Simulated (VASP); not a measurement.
# Sr8Ti7CrO24 (a cell with a defect) in VASP: single point with PBE+U

Aim: the single point of Sr8Ti7CrO24 (a cell with a defect) with PBE+U.

Everything below comes from runs of VASP 6.6.1. Logs are shortened: lines on timing, memory, paths and dates and some standing lists are left out, and cuts for length are marked.

## (1) The cell of the first run

The cell holds a defect, 40 atoms: a = 7.811 Å, b = 7.811 Å, c = 7.811 Å, α = 90.00°, β = 90.00°, γ = 90.00°.

## (2) Single point, PBE+U, collinear spin, ferromagnetic start

Input file INCAR:

```
PREC = Accurate
ENCUT = 520
EDIFF = 1E-6
ISMEAR = -1
SIGMA = 0.01
LREAL = Auto
LASPH = T
NELM = 150
ALGO = Normal
ISIF = 2
LWAVE = F
LCHARG = F
ISPIN = 2
MAGMOM = 2.36 0 0 0 0 0 0 0 0 0 0 0 0 0 0 0 0 0 0 0 0 0 0 0 0 0 0 0 0 0 0 0 0 0 0 0 0 0 0 0
LORBIT = 11
LMAXMIX = 4
LDAU = T
LDAUTYPE = 2
LDAUL = 2 -1 -1 -1
LDAUU = 2 0 0 0
LDAUJ = 0 0 0 0
LDAUPRINT = 1
GGA = PE
NELECT = 321.0
NBANDS = 190
KPAR = 2
NCORE = 2
```

Input file KPOINTS:

```
regular mesh
0
Gamma
  2 2 2
```

Input file POSCAR:

```
Sr8Ti7CrO24
1.0
    7.8105600000      0.0000000000      0.0000000000
    0.0000000000      7.8105600000      0.0000000000
    0.0000000000      0.0000000000      7.8105600000
Cr Sr Ti O
1 8 7 24
Direct
    0.0000000000      0.0000000000      0.0000000000
    0.2469946463      0.2469946463      0.2469946463
    0.2469946463      0.2469946463      0.7530053537
    0.2469946463      0.7530053537      0.2469946463
    0.2469946463      0.7530053537      0.7530053537
    0.7530053537      0.2469946463      0.2469946463
    0.7530053537      0.2469946463      0.7530053537
    0.7530053537      0.7530053537      0.2469946463
    0.7530053537      0.7530053537      0.7530053537
    0.0000000000      0.0000000000      0.5000000000
    0.0000000000      0.5000000000      0.0000000000
    0.0000000000      0.5000000000      0.5000000000
    0.5000000000      0.0000000000      0.0000000000
    0.5000000000      0.0000000000      0.5000000000
    0.5000000000      0.5000000000      0.0000000000
    0.5000000000      0.5000000000      0.5000000000
    0.0000000000      0.0000000000      0.2534178347
    0.0000000000      0.0000000000      0.7465821653
    0.0000000000      0.5000000000      0.2510137738
    0.0000000000      0.5000000000      0.7489862262
    0.5000000000      0.0000000000      0.2510137738
    0.5000000000      0.0000000000      0.7489862262
    0.5000000000      0.5000000000      0.2501420201
    0.5000000000      0.5000000000      0.7498579799
    0.0000000000      0.2534178347      0.0000000000
    0.0000000000      0.2510137738      0.5000000000
    0.0000000000      0.7465821653      0.0000000000
    0.0000000000      0.7489862262      0.5000000000
    0.5000000000      0.2510137738      0.0000000000
    0.5000000000      0.2501420201      0.5000000000
    0.5000000000      0.7489862262      0.0000000000
    0.5000000000      0.7498579799      0.5000000000
    0.2534178347      0.0000000000      0.0000000000
    0.2510137738      0.0000000000      0.5000000000
    0.2510137738      0.5000000000      0.0000000000
    0.2501420201      0.5000000000      0.5000000000
    0.7465821653      0.0000000000      0.0000000000
    0.7489862262      0.0000000000      0.5000000000
    0.7489862262      0.5000000000      0.0000000000
    0.7498579799      0.5000000000      0.5000000000
```

Potentials or basis: VASP PAW PBE potentials, release 64 (Cr_pv, Sr_sv, Ti_sv, O).

Started as:

```
$ cat potpaw_PBE.64/Cr_pv/POTCAR potpaw_PBE.64/Sr_sv/POTCAR potpaw_PBE.64/Ti_sv/POTCAR potpaw_PBE.64/O/POTCAR > POTCAR
$ mpirun -np 4 vasp_std > vasp.out
```

OUTCAR:

```text
PREC = Accurate
   ENCUT = 520
   EDIFF = 1E-6
   ISMEAR = -1
   LREAL = Auto
   LASPH = T
   NELM = 150
   ISIF = 2
   ISPIN = 2
   LORBIT = 11
   GGA = PE
   NELECT = 321.0

 ion  position               nearest neighbor table
   1  0.000  0.000  0.000-  17 1.98  18 1.98  25 1.98  27 1.98  33 1.98  37 1.98   8 3.34   9 3.34
                             2 3.34   3 3.34   4 3.34   5 3.34   6 3.34   7 3.34
   2  0.247  0.247  0.247-  17 2.73  25 2.73  33 2.73  19 2.76  21 2.76  29 2.76  26 2.76  34 2.76
                            35 2.76  23 2.79  30 2.79  36 2.79   1 3.34  10 3.37  11 3.37  13 3.37
   3  0.247  0.247  0.753-  18 2.73  25 2.73  33 2.73  20 2.76  22 2.76  29 2.76  26 2.76  34 2.76
                            35 2.76  24 2.79  30 2.79  36 2.79   1 3.34  10 3.37  11 3.37  13 3.37
   4  0.247  0.753  0.247-  17 2.73  27 2.73  33 2.73  19 2.76  21 2.76  31 2.76  28 2.76  34 2.76
                            35 2.76  23 2.79  32 2.79  36 2.79   1 3.34  10 3.37  11 3.37  13 3.37
   5  0.247  0.753  0.753-  18 2.73  27 2.73  33 2.73  20 2.76  22 2.76  31 2.76  28 2.76  34 2.76
                            35 2.76  24 2.79  32 2.79  36 2.79   1 3.34  10 3.37  11 3.37  13 3.37
   6  0.753  0.247  0.247-  17 2.73  25 2.73  37 2.73  19 2.76  21 2.76  29 2.76  26 2.76  38 2.76
                            39 2.76  23 2.79  30 2.79  40 2.79   1 3.34  10 3.37  11 3.37  13 3.37
   7  0.753  0.247  0.753-  18 2.73  25 2.73  37 2.73  20 2.76  22 2.76  29 2.76  26 2.76  38 2.76
                            39 2.76  24 2.79  30 2.79  40 2.79   1 3.34  10 3.37  11 3.37  13 3.37
   8  0.753  0.753  0.247-  17 2.73  27 2.73  37 2.73  19 2.76  21 2.76  31 2.76  28 2.76  38 2.76
                            39 2.76  23 2.79  32 2.79  40 2.79   1 3.34  10 3.37  11 3.37  13 3.37
   9  0.753  0.753  0.753-  18 2.73  27 2.73  37 2.73  20 2.76  22 2.76  31 2.76  28 2.76  38 2.76
[... 37 lines left out ...]
  39  0.749  0.500  0.000-  15 1.94  11 1.96   8 2.76   9 2.76   6 2.76   7 2.76
  40  0.750  0.500  0.500-  16 1.95  12 1.95   8 2.79   9 2.79   6 2.79   7 2.79

  LATTYP: Found a simple cubic cell.
 ALAT       =     7.8105600000

  Lattice vectors:

 A1 = (   7.8105600000,   0.0000000000,   0.0000000000)
 A2 = (   0.0000000000,   7.8105600000,   0.0000000000)
 A3 = (   0.0000000000,   0.0000000000,   7.8105600000)

Analysis of symmetry for initial positions (statically):
=====================================================================
 Subroutine PRICEL returns:
 Original cell was already a primitive cell.

 Routine SETGRP: Setting up the symmetry group for a
 simple cubic supercell.

 Subroutine GETGRP returns: Found 48 space group operations
 (whereof 48 operations were pure point group operations)
 out of a pool of 48 trial point group operations.

The static configuration has the point symmetry O_h .

Analysis of symmetry for dynamics (positions and initial velocities):
=====================================================================
 Subroutine PRICEL returns:
 Original cell was already a primitive cell.

 Routine SETGRP: Setting up the symmetry group for a
 simple cubic supercell.

 Subroutine GETGRP returns: Found 48 space group operations
 (whereof 48 operations were pure point group operations)
 out of a pool of 48 trial point group operations.

The dynamic configuration has the point symmetry O_h .

Analysis of structural, dynamic, and magnetic symmetry:
=====================================================================
 Subroutine PRICEL returns:
 Original cell was already a primitive cell.

 Routine SETGRP: Setting up the symmetry group for a
 simple cubic supercell.

 Subroutine GETGRP returns: Found 48 space group operations
 (whereof 48 operations were pure point group operations)
 out of a pool of 48 trial point group operations.

The overall configuration has the point symmetry O_h .

 Subroutine INISYM returns: Found 48 space group operations
 (whereof 48 operations are pure point group operations),
 and found     1 'primitive' translations

----------------------------------------------------------------------------------------

                                     Primitive cell

[... 184 lines left out ...]
 NGX is ok and might be reduce to    60
   NGX = 29   NGY = 29   NGZ = 29

atom =   1  type =  1  l = 2

 onsite density matrix

spin component  1

  0.9216 -0.0000 -0.0000 -0.0000  0.0000
 -0.0000  0.9216 -0.0000 -0.0000 -0.0000
 -0.0000 -0.0000  0.3059 -0.0000  0.0000
 -0.0000 -0.0000 -0.0000  0.9216  0.0000
  0.0000 -0.0000  0.0000  0.0000  0.3059

spin component  2

  0.0718  0.0000  0.0000  0.0000 -0.0000
  0.0000  0.0718  0.0000 -0.0000  0.0000
  0.0000  0.0000  0.2383  0.0000 -0.0000
  0.0000 -0.0000  0.0000  0.0718  0.0000
 -0.0000  0.0000 -0.0000  0.0000  0.2383

 occupancies and eigenvectors

  o =  0.0718  v =  0.0000  0.0000  0.0000  0.0000  0.0000  0.0000 -1.0000 -0.0000  0.0061  0.0000      0.0000  0.0000  0.0000  0.0000  0.0000  0.0000  0.0000  0.0000  0.0000  0.0000
  o =  0.0718  v =  0.0000  0.0000  0.0000  0.0000  0.0000  0.0000  0.0061 -0.0000  1.0000  0.0000      0.0000  0.0000  0.0000  0.0000  0.0000  0.0000  0.0000  0.0000  0.0000  0.0000
  o =  0.0718  v =  0.0000  0.0000  0.0000  0.0000  0.0000  1.0000  0.0000  0.0000  0.0000  0.0000      0.0000  0.0000  0.0000  0.0000  0.0000  0.0000  0.0000  0.0000  0.0000  0.0000
  o =  0.2383  v =  0.0000  0.0000  0.0000  0.0000  0.0000  0.0000  0.0000 -0.9364  0.0000 -0.3509      0.0000  0.0000  0.0000  0.0000  0.0000  0.0000  0.0000  0.0000  0.0000  0.0000
  o =  0.2383  v =  0.0000  0.0000  0.0000  0.0000  0.0000  0.0000 -0.0000  0.3509 -0.0000 -0.9364      0.0000  0.0000  0.0000  0.0000  0.0000  0.0000  0.0000  0.0000  0.0000  0.0000
  o =  0.3059  v =  0.0000 -0.0000 -0.9996  0.0000  0.0283  0.0000  0.0000  0.0000  0.0000  0.0000      0.0000  0.0000  0.0000  0.0000  0.0000  0.0000  0.0000  0.0000  0.0000  0.0000
  o =  0.3059  v =  0.0000 -0.0000 -0.0283  0.0000 -0.9996  0.0000  0.0000  0.0000  0.0000  0.0000      0.0000  0.0000  0.0000  0.0000  0.0000  0.0000  0.0000  0.0000  0.0000  0.0000
  o =  0.9216  v =  0.0000  0.4908 -0.0000 -0.8713 -0.0000  0.0000  0.0000  0.0000  0.0000  0.0000      0.0000  0.0000  0.0000  0.0000  0.0000  0.0000  0.0000  0.0000  0.0000  0.0000
  o =  0.9216  v =  0.0000  0.8713 -0.0000  0.4908 -0.0000  0.0000  0.0000  0.0000  0.0000  0.0000      0.0000  0.0000  0.0000  0.0000  0.0000  0.0000  0.0000  0.0000  0.0000  0.0000
  o =  0.9216  v =  1.0000  0.0000  0.0000  0.0000  0.0000  0.0000  0.0000  0.0000  0.0000  0.0000      0.0000  0.0000  0.0000  0.0000  0.0000  0.0000  0.0000  0.0000  0.0000  0.0000

 number of electron     321.0000028 magnetization       3.0000265

 Free energy of the ion-electron system (eV)
  ---------------------------------------------------
  ext. energy  EPLUGINS =         0.00000000
  ---------------------------------------------------
  free energy    TOTEN  =      -311.91768423 eV

  energy without entropy =     -311.91768423  energy(sigma->0) =     -311.91768423

 E-fermi :   5.0668     XC(G=0): -11.2939

 val. band max:        4.7573422782   @ k =   0.5000   0.0000   0.0000
 cond. band min:       6.0478323366   @ k =   0.0000   0.0000   0.0000
 fundamental gap:      1.2904900585
 Fermi energy:         5.0668471773

 spin component 1

 k-point     1 :       0.0000    0.0000    0.0000
  band No.  band energies     occupation
      1     -52.3854      1.00000
      2     -52.3338      1.00000
      3     -52.3338      1.00000
      4     -52.3338      1.00000
      5     -52.2673      1.00000
      6     -52.2673      1.00000
[... 689 lines left out ...]
    171       7.5112      0.00000
    172       7.5112      0.00000
 Fermi energy:         5.0668471773

 spin component 2

 k-point     1 :       0.0000    0.0000    0.0000
  band No.  band energies     occupation
      1     -52.3852      1.00000
      2     -52.3241      1.00000
      3     -52.3241      1.00000
      4     -52.3241      1.00000
      5     -52.2397      1.00000
      6     -52.2397      1.00000
[... 689 lines left out ...]
    171       7.5366      0.00000
    172       7.5366      0.00000
 [bands above 172 left out]

------------------------ aborting loop because EDIFF is reached ----------------------------------------

  FORCE on cell =-STRESS in cart. coord.  units (eV):
  Direction    XX          YY          ZZ          XY          YZ          ZX
  --------------------------------------------------------------------------------------
  -------------------------------------------------------------------------------------
  Total       22.6328956     22.6328956     22.6328956      0.0000000      0.0000000     -0.0000000
  in kB       76.1034218     76.1034218     76.1034218      0.0000000      0.0000000     -0.0000000
  external PRESSURE =      76.1034218 kB  Pullay stress =       0.0000000 kB

 VOLUME and BASIS-vectors are now :
 -----------------------------------------------------------------------------
  energy-cutoff  :      520.00
  volume of cell :      476.48
      direct lattice vectors                 reciprocal lattice vectors
     7.810560000  0.000000000  0.000000000     0.128031793  0.000000000  0.000000000
     0.000000000  7.810560000  0.000000000     0.000000000  0.128031793  0.000000000
     0.000000000  0.000000000  7.810560000     0.000000000  0.000000000  0.128031793

 POSITION                                       TOTAL-FORCE (eV/Angst)
 -----------------------------------------------------------------------------------
      0.00000      0.00000      0.00000         0.000000     -0.000000      0.000000
      1.92917      1.92917      1.92917         0.008316      0.008316      0.008316
      1.92917      1.92917      5.88139         0.008316      0.008316     -0.008316
      1.92917      5.88139      1.92917         0.008316     -0.008316      0.008316
      1.92917      5.88139      5.88139         0.008316     -0.008316     -0.008316
      5.88139      1.92917      1.92917        -0.008316      0.008316      0.008316
[... 32 lines left out ...]
      5.85000      3.90528      0.00000         0.027993     -0.000000      0.000000
      5.85681      3.90528      3.90528         0.002567     -0.000000      0.000000
 -----------------------------------------------------------------------------------
    total drift:                                0.000000     -0.000000     -0.000000

  FREE ENERGIE OF THE ION-ELECTRON SYSTEM (eV)
  ---------------------------------------------------
  free  energy   TOTEN  =      -311.9176842286 eV

  energy  without entropy=     -311.9176842286  energy(sigma->0) =     -311.91768423

 total charge

# of ion       s       p       d       tot
------------------------------------------
    1        0.305   6.375   4.035  10.716
    2        2.000   5.797   0.208   8.005
    3        2.000   5.797   0.208   8.005
    4        2.000   5.797   0.208   8.005
    5        2.000   5.797   0.208   8.005
    6        2.000   5.797   0.208   8.005
[... 32 lines left out ...]
   39        1.564   3.502   0.000   5.067
   40        1.565   3.496   0.000   5.061
--------------------------------------------------
tot         69.451 181.024  18.170 268.645

 magnetization (x)

# of ion       s       p       d       tot
------------------------------------------
    1        0.018   0.026   2.680   2.723
    2        0.000  -0.000   0.001   0.001
    3        0.000  -0.000   0.001   0.001
    4        0.000  -0.000   0.001   0.001
    5        0.000  -0.000   0.001   0.001
    6        0.000  -0.000   0.001   0.001
[... 32 lines left out ...]
   39        0.000   0.001   0.000   0.002
   40       -0.000  -0.000   0.000  -0.000
--------------------------------------------------
tot          0.009   0.023   2.801   2.834
```

Run time: 14 min. Hardware: 4 MPI ranks of Intel Xeon Platinum 8259CL at 2.50GHz (Skylake/Cascade Lake), shared host; peak memory 0.57 GiB.

Results:

* Free energy: -311.9177 eV
* Largest force: 0.109 eV/Å
* Net moment: 3.00 μB per cell
* Site moments: Cr +2.72; Sr +0.00; Ti +0.03, +0.01, +0.00 (each value once); O -0.00, +0.00 (each value once) μB
* Valence electrons inside the program's atomic spheres: Cr 10.72; Sr 8.01; Ti 10.35, 10.34, 10.32 (each value once); O 5.06, 5.07 (each value once)

Forces in eV/Å, atoms in the order of the input:
```
Cr   0.000  0.000  0.000
Sr   0.008  0.008  0.008
Sr   0.008  0.008 -0.008
Sr   0.008 -0.008  0.008
Sr   0.008 -0.008 -0.008
Sr  -0.008  0.008  0.008
Sr  -0.008  0.008 -0.008
Sr  -0.008 -0.008  0.008
Sr  -0.008 -0.008 -0.008
Ti   0.000  0.000  0.000
Ti   0.000  0.000  0.000
Ti   0.000  0.000  0.000
Ti   0.000  0.000  0.000
Ti   0.000  0.000  0.000
Ti   0.000  0.000  0.000
Ti   0.000  0.000  0.000
O    0.000  0.000 -0.109
O    0.000  0.000  0.109
O    0.000  0.000 -0.028
O    0.000  0.000  0.028
O    0.000  0.000 -0.028
O    0.000  0.000  0.028
O    0.000  0.000 -0.003
O    0.000  0.000  0.003
O    0.000 -0.109  0.000
O    0.000 -0.028  0.000
O    0.000  0.109  0.000
O    0.000  0.028  0.000
O    0.000 -0.028  0.000
O    0.000 -0.003  0.000
O    0.000  0.028  0.000
O    0.000  0.003  0.000
O   -0.109  0.000  0.000
O   -0.028  0.000  0.000
O   -0.028  0.000  0.000
O   -0.003  0.000  0.000
O    0.109  0.000  0.000
O    0.028  0.000  0.000
O    0.028  0.000  0.000
O    0.003  0.000  0.000
```

Levels at points of the mesh, in eV from the Fermi level:
Spin up:
| k point | band 159 | band 160 | band 161 | band 162 | band 163 | band 164 | band 165 | band 166 |
| --- | --- | --- | --- | --- | --- | --- | --- | --- |
| (0.00, 0.00, 0.00) | -0.92 | -0.70 | -0.70 | -0.70 | 0.99 | 0.99 | 0.99 | 1.86 |
| (0.50, 0.00, 0.00) | -0.95 | -0.71 | -0.31 | -0.31 | 0.99 | 1.86 | 1.99 | 1.99 |
| (0.50, 0.50, 0.00) | -1.43 | -0.39 | -0.32 | -0.32 | 1.93 | 2.00 | 2.00 | 2.00 |
| (0.50, 0.50, 0.50) | -1.52 | -0.39 | -0.39 | -0.39 | 2.40 | 2.40 | 2.40 | 2.40 |
Spin down:
```
           k point  band 155  band 156  band 157  band 158  band 159  band 160  band 161  band 162  band 163  band 164
(0.00, 0.00, 0.00)     -1.02     -1.02     -0.90     -0.90     -0.90      0.98      0.98      0.98      1.39      1.39
(0.50, 0.00, 0.00)     -1.53     -1.48     -1.48     -0.99     -0.93      1.00      1.36      2.00      2.00      2.01
(0.50, 0.50, 0.00)     -1.64     -1.48     -1.43     -1.43     -1.42      1.94      1.99      1.99      2.03      2.08
(0.50, 0.50, 0.50)     -1.53     -1.53     -1.50     -1.50     -1.50      2.41      2.41      2.41      2.41      2.43
```

Eigenvalues of the final occupation matrices:
```tsv
site	spin	trace	eigenvalues
site 1 d	1	3.38	0.31 0.31 0.92 0.92 0.92
site 1 d	2	0.69	0.07 0.07 0.07 0.24 0.24
```

Caveat: the cell carries a net charge on a neutralising background, which shifts energy and pressure; the cell is charged against a uniform background, so pressure and absolute levels hang on convention. The state reached can hang on the start; a lower one may exist.
